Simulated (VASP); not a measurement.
# SrB6 (Pm-3m) in VASP: relaxation of cell and atoms with r2SCAN

Aim: the relaxation of cell and atoms of SrB6 with r2SCAN.

Program: VASP 6.6.1. These are calculated values, not measurements. Logs are shortened: lines on timing, memory, paths and dates and some standing lists are left out, and cuts for length are marked.

## 1. The cell of the first run

The structure is cubic, space group Pm-3m (No. 221). Conventional cell: a = 4.190 Å, b = 4.190 Å, c = 4.190 Å, α = 90.00°, β = 90.00°, γ = 90.00°. Within 4.2 Å of Sr (site symmetry m-3m) lie 24 B at 3.08 Å and 6 Sr at 4.19 Å. Within 2.3 Å of B (site symmetry 4mm) lie 5 B at 1.70 to 1.76 Å.

## 2. Relaxation of cell and atoms, r2SCAN

The input, POSCAR:

```
SrB6
1.0
    4.1897718558      0.0000000000      0.0000000000
    0.0000000000      4.1897718558      0.0000000000
    0.0000000000      0.0000000000      4.1897718558
Sr B
1 6
Direct
    0.0000000000      0.0000000000      0.0000000000
    0.5000000000      0.5000000000      0.2034093595
    0.5000000000      0.5000000000      0.7965906405
    0.2034093595      0.5000000000      0.5000000000
    0.7965906405      0.5000000000      0.5000000000
    0.5000000000      0.2034093595      0.5000000000
    0.5000000000      0.7965906405      0.5000000000
```

The input, INCAR.step1:

```
SYSTEM = SrB6
  PREC = Accurate
  ENCUT = 600
  ISMEAR = 0
  SIGMA = 0.1
  LREAL = .FALSE.
  LASPH = .TRUE.
  NELM = 100
  GGA = PE
  ALGO = Normal
  EDIFF = 1E-4
  LWAVE = .TRUE.
  LCHARG = .FALSE.
```

The input, INCAR.step2:

```
SYSTEM = SrB6
  PREC = Accurate
  ENCUT = 600
  EDIFF = 1E-6
  ISMEAR = 0
  SIGMA = 0.1
  LREAL = .FALSE.
  LASPH = .TRUE.
  NELM = 100
  ALGO = Normal
  ISIF = 3
  LWAVE = .FALSE.
  LCHARG = .FALSE.
  METAGGA = R2SCAN
  LMIXTAU = .TRUE.
  IBRION = 2
  NSW = 100
  EDIFFG = -0.005
  ISTART = 1
```

The input, KPOINTS:

```
regular mesh
0
G
  8 8 8
  0 0 0
```

Potentials or basis: VASP PAW PBE potentials, release 64 (Sr_sv, B).

Run with:

```
cat potpaw_PBE.64/Sr_sv/POTCAR potpaw_PBE.64/B/POTCAR > POTCAR
cp INCAR.step1 INCAR
mpirun -np 1 vasp_std > vasp.out
cp INCAR.step2 INCAR
mpirun -np 1 vasp_std > vasp.out
```

OUTCAR:

```text
SYSTEM = SrB6
   PREC = Accurate
   ENCUT = 600
   EDIFF = 1E-6
   ISMEAR = 0
   LREAL = .FALSE.
   LASPH = .TRUE.
   NELM = 100
   ISIF = 3
   METAGGA = R2SCAN
   IBRION = 2
   NSW = 100
   EDIFFG = -0.005
   ISTART = 1

 ion  position               nearest neighbor table
   1  0.000  0.000  0.000-   4 3.08   5 3.08   6 3.08   7 3.08   4 3.08   5 3.08   6 3.08   7 3.08
                             4 3.08   5 3.08   4 3.08   5 3.08   6 3.08   7 3.08   6 3.08   7 3.08
   2  0.500  0.500  0.203-   3 1.70   4 1.76   5 1.76   6 1.76   7 1.76   1 3.08   1 3.08   1 3.08
                             1 3.08
   3  0.500  0.500  0.797-   2 1.70   4 1.76   5 1.76   6 1.76   7 1.76   1 3.08   1 3.08   1 3.08
                             1 3.08
   4  0.203  0.500  0.500-   5 1.70   3 1.76   2 1.76   6 1.76   7 1.76   1 3.08   1 3.08   1 3.08
                             1 3.08
   5  0.797  0.500  0.500-   4 1.70   3 1.76   2 1.76   6 1.76   7 1.76   1 3.08   1 3.08   1 3.08
                             1 3.08
   6  0.500  0.203  0.500-   7 1.70   3 1.76   4 1.76   5 1.76   2 1.76   1 3.08   1 3.08   1 3.08
                             1 3.08
   7  0.500  0.797  0.500-   6 1.70   3 1.76   4 1.76   5 1.76   2 1.76   1 3.08   1 3.08   1 3.08
                             1 3.08

  LATTYP: Found a simple cubic cell.
 ALAT       =     4.1897718558

  Lattice vectors:

 A1 = (   4.1897718558,   0.0000000000,   0.0000000000)
 A2 = (   0.0000000000,   4.1897718558,   0.0000000000)
 A3 = (   0.0000000000,   0.0000000000,   4.1897718558)

Analysis of symmetry for initial positions (statically):
=====================================================================
 Subroutine PRICEL returns:
 Original cell was already a primitive cell.

 Routine SETGRP: Setting up the symmetry group for a
 simple cubic supercell.

 Subroutine GETGRP returns: Found 48 space group operations
 (whereof 48 operations were pure point group operations)
 out of a pool of 48 trial point group operations.

The static configuration has the point symmetry O_h .

Analysis of symmetry for dynamics (positions and initial velocities):
=====================================================================
 Subroutine PRICEL returns:
 Original cell was already a primitive cell.

 Routine SETGRP: Setting up the symmetry group for a
 simple cubic supercell.

 Subroutine GETGRP returns: Found 48 space group operations
 (whereof 48 operations were pure point group operations)
 out of a pool of 48 trial point group operations.

The dynamic configuration has the point symmetry O_h .

 Subroutine INISYM returns: Found 48 space group operations
 (whereof 48 operations are pure point group operations),
 and found     1 'primitive' translations

----------------------------------------------------------------------------------------

                                     Primitive cell

  volume of cell :      73.5480

  direct lattice vectors                    reciprocal lattice vectors
     4.189771856  0.000000000  0.000000000     0.238676480  0.000000000  0.000000000
     0.000000000  4.189771856  0.000000000     0.000000000  0.238676480  0.000000000
     0.000000000  0.000000000  4.189771856     0.000000000  0.000000000  0.238676480

  length of vectors
     4.189771856  4.189771856  4.189771856     0.238676480  0.238676480  0.238676480

  position of ions in fractional coordinates (direct lattice)
     0.000000000  0.000000000  0.000000000
     0.500000000  0.500000000  0.203409360
     0.500000000  0.500000000  0.796590640
     0.203409360  0.500000000  0.500000000
     0.796590640  0.500000000  0.500000000
     0.500000000  0.203409360  0.500000000
     0.500000000  0.796590640  0.500000000

  ion indices of the primitive-cell ions
   primitive index   ion index
                 1           1
                 2           2
                 3           3
                 4           4
                 5           5
                 6           6
                 7           7

----------------------------------------------------------------------------------------

 KPOINTS: regular mesh

Automatic generation of k-mesh.
 Grid dimensions read from file:
 generate k-points for:    8    8    8

 Generating k-lattice:

  Cartesian coordinates                     Fractional coordinates (reciprocal lattice)
     0.029834560  0.000000000  0.000000000     0.125000000  0.000000000  0.000000000
     0.000000000  0.029834560  0.000000000     0.000000000  0.125000000  0.000000000
     0.000000000  0.000000000  0.029834560     0.000000000  0.000000000  0.125000000

  Length of vectors
     0.029834560  0.029834560  0.029834560

  Shift w.r.t. Gamma in fractional coordinates (k-lattice)
     0.000000000  0.000000000  0.000000000

 Subroutine IBZKPT returns following result:
 ===========================================

 Found     35 irreducible k-points:

 Following reciprocal coordinates:
            Coordinates               Weight
  0.000000  0.000000  0.000000      1.000000
  0.125000  0.000000  0.000000      6.000000
  0.250000  0.000000  0.000000      6.000000
  0.375000  0.000000  0.000000      6.000000
  0.500000  0.000000  0.000000      3.000000
  0.125000  0.125000  0.000000     12.000000
[... 16 lines left out ...]
  0.375000  0.375000  0.125000     24.000000
  0.500000  0.375000  0.125000     24.000000
 [... further k-points ...]
   k-points           NKPTS =     35   k-points in BZ     NKDIM =     35   number of bands    NBANDS=     18
   number of dos      NEDOS =    301   number of ions     NIONS =      7
   total plane-waves  NPLWV =  46656
   dimension x,y,z NGX =    36 NGY =   36 NGZ =   36
   dimension x,y,z NGXF=    72 NGYF=   72 NGZF=   72
   ions per type =               1   6
   NGX,Y,Z   is equivalent  to a cutoff of  14.28, 14.28, 14.28 a.u.
   NGXF,Y,Z  is equivalent  to a cutoff of  28.57, 28.57, 28.57 a.u.
 SYSTEM =  SrB6
   PREC   = accura    normal or accurate (medium, high low for compatibility)
   ISTART =      1    job   : 0-new  1-cont  2-samecut
   ICHARG =      0    charge: 1-file 2-atom 10-const
   ISPIN  =      1    spin polarized calculation?
   LNONCOLLINEAR =      F non collinear calculations
   LSORBIT =      F    spin-orbit coupling
   LASPH  =      T    aspherical Exc in radial PAW
   ENCUT  =  600.0 eV  44.10 Ry    6.64 a.u.   8.37  8.37  8.37*2*pi/ulx,y,z
   NELM   =    100;   NELMIN=  2; NELMDL=  0     # of ELM steps
   EDIFF  = 0.1E-05   stopping-criterion for ELM
   LREAL  =      F    real-space projection
   EDIFFG = -.5E-02   stopping-criterion for IOM
   NSW    =    100    number of steps for IOM
   IBRION =      2    ionic relax: 0-MD 1-quasi-New 2-CG
   NFREE  =      1    steps in history (QN), initial steepest desc. (CG)
   ISIF   =      3    stress and relaxation
   ISYM   =      2    0-nonsym 1-usesym 2-fastsym
   POTIM  = 0.5000    time-step for ionic-motion
   TEBEG  =    0.0;   TEEND  =   0.0 temperature during run
   PSTRESS=    0.0 pullay stress
   NELECT =      28.0000    total number of electrons
   NUPDOWN=      -1.0000    fix difference up-down
   EMIN   =  10.00;   EMAX   =-10.00  energy-range for DOS
   EFERMI =   0.00;   METHOD = LEGACY
   ISMEAR =     0;   SIGMA  =   0.10  broadening in eV -4-tet -1-fermi 0-gaus
   EFERMI_NEDOS =   21; number of points for ismear=-14 and -15
   IALGO  =     38    algorithm
   IMIX   =      4    mixing-type and parameters
     AMIX     =   0.40;   BMIX     =  1.00
     AMIX_MAG =   1.60;   BMIX_MAG =  1.00
  volume/ion in A,a.u.               =      10.51        70.90
  Fermi-wavevector in a.u.,A,eV,Ry     =   1.186507  2.242174 19.154281  1.407800
  Thomas-Fermi vector in A             =   2.322679
   LORBIT       =      0    0 simple, 1 ext, 2 COOP (PROOUT), +10 PAW based schemes
   METAGGA = R2SCAN    functional components
   LHFCALC =     F    Hartree Fock is set to
   AEXX    =    0.0000 exact exchange contribution
   IVDW    =     0    specifies the selected vdW correction
   LEPSILON=     F    determine dielectric tensor
   LRPA    =     F    only Hartree local field effects (RPA)
 conjugate gradient relaxation of ions
 non-spin polarized calculation
 Gauss-broadening in eV      SIGMA  =   0.10
  energy-cutoff  :      600.00
  volume of cell :       73.55
 maximum number of plane-waves:      2517
 NGX is ok and might be reduce to    36
   NGX = 17   NGY = 17   NGZ = 17

--------------------------------------- Ionic step        1  -------------------------------------------

 number of electron      28.0000000 magnetization

 Free energy of the ion-electron system (eV)
  ---------------------------------------------------
  ext. energy  EPLUGINS =         0.00000000
  ---------------------------------------------------
  free energy    TOTEN  =       -62.85413319 eV

  energy without entropy =      -62.85315864  energy(sigma->0) =      -62.85364592

------------------------ aborting loop because EDIFF is reached ----------------------------------------

  FORCE on cell =-STRESS in cart. coord.  units (eV):
  Direction    XX          YY          ZZ          XY          YZ          ZX
  --------------------------------------------------------------------------------------
  -------------------------------------------------------------------------------------
  Total        0.0703758      0.0703758      0.0703758      0.0000000     -0.0000000      0.0000000
  in kB        1.5330725      1.5330725      1.5330725      0.0000000     -0.0000000      0.0000000
  external PRESSURE =       1.5330725 kB  Pullay stress =       0.0000000 kB
[... 67 lines left out ...]
  energy  without entropy=      -62.8530686962  energy(sigma->0) =      -62.85356322

--------------------------------------- Ionic step        3  -------------------------------------------

 number of electron      28.0000000 magnetization

 Free energy of the ion-electron system (eV)
  ---------------------------------------------------
  ext. energy  EPLUGINS =         0.00000000
  ---------------------------------------------------
  free energy    TOTEN  =       -62.85417253 eV

  energy without entropy =      -62.85319190  energy(sigma->0) =      -62.85368222

 E-fermi :   4.4811     XC(G=0): -11.3059

 val. band max:        4.4620357823   @ k =   0.5000   0.0000   0.0000
 cond. band min:       4.7231654643   @ k =   0.3750   0.0000   0.0000
 fundamental gap:      0.2611296820
 Fermi energy:         4.4811277726

 k-point     1 :       0.0000    0.0000    0.0000
  band No.  band energies     occupation
      1     -31.6964      2.00000
      2     -13.1146      2.00000
      3     -13.1146      2.00000
      4     -13.1146      2.00000
      5     -10.6940      2.00000
      6      -2.5036      2.00000
[... 10 lines left out ...]
     17       7.3820      0.00000
     18       8.8203      0.00000
[... 466 lines left out ...]
      2     -13.3017      2.00000
      3     -13.2546      2.00000
      4     -13.0872      2.00000
      5     -10.0521      2.00000
      6      -4.6591      2.00000
[... 10 lines left out ...]
     17      10.4150      0.00000
     18      10.5127      0.00000

 [... further k-points ...]
[... 5 lines left out ...]
  --------------------------------------------------------------------------------------
  -------------------------------------------------------------------------------------
  Total        0.0179296      0.0179296      0.0179296     -0.0000000      0.0000000     -0.0000000
  in kB        0.3903731      0.3903731      0.3903731     -0.0000000      0.0000000     -0.0000000
  external PRESSURE =       0.3903731 kB  Pullay stress =       0.0000000 kB
[... 22 lines left out ...]
  FREE ENERGIE OF THE ION-ELECTRON SYSTEM (eV)
  ---------------------------------------------------
  free  energy   TOTEN  =       -62.8541725323 eV

  energy  without entropy=      -62.8531919021  energy(sigma->0) =      -62.85368222

 reached required accuracy - stopping structural energy minimisation
```

Run time: 4.7 min. Hardware: 1 thread of Intel Xeon Platinum 8488C (Sapphire Rapids), shared host; peak memory 0.26 GiB.

Results:

* Free energy: -62.8542 eV
* Relaxed volume: 10.51 Å³/atom
* Relaxed cell: a = 4.191 Å, b = 4.191 Å, c = 4.191 Å, α = 90.00°, β = 90.00°, γ = 90.00°
* Space group after relaxing (to 0.1 Å): Pm-3m (No. 221)
* Energy gained by relaxing: 0.0 meV/atom
* Ionic steps: 3
* Pressure after relaxing: 0.0 GPa
* Largest force after relaxing: 0.004 eV/Å
* Band gap on the k mesh: 0.01 eV

Forces on the atoms (eV/Å):
```
Sr   0.000  0.000  0.000
B    0.000  0.000  0.004
B    0.000  0.000 -0.004
B    0.004  0.000  0.000
B   -0.004  0.000  0.000
B    0.000  0.004  0.000
B    0.000 -0.004  0.000
```

Final structure:
```
Sr B
1.0
     4.19051    0.00000    0.00000
     0.00000    4.19051    0.00000
     0.00000    0.00000    4.19051
Sr B
1 6
Direct
  0.00000 0.00000 0.00000
  0.50000 0.50000 0.20332
  0.50000 0.50000 0.79668
  0.20332 0.50000 0.50000
  0.79668 0.50000 0.50000
  0.50000 0.20332 0.50000
  0.50000 0.79668 0.50000
```

Caveat: the PAW data sets were made with another functional, which shifts forces and pressure a little.

The gap in the log of VASP goes by the Fermi energy; the results here count the filled bands.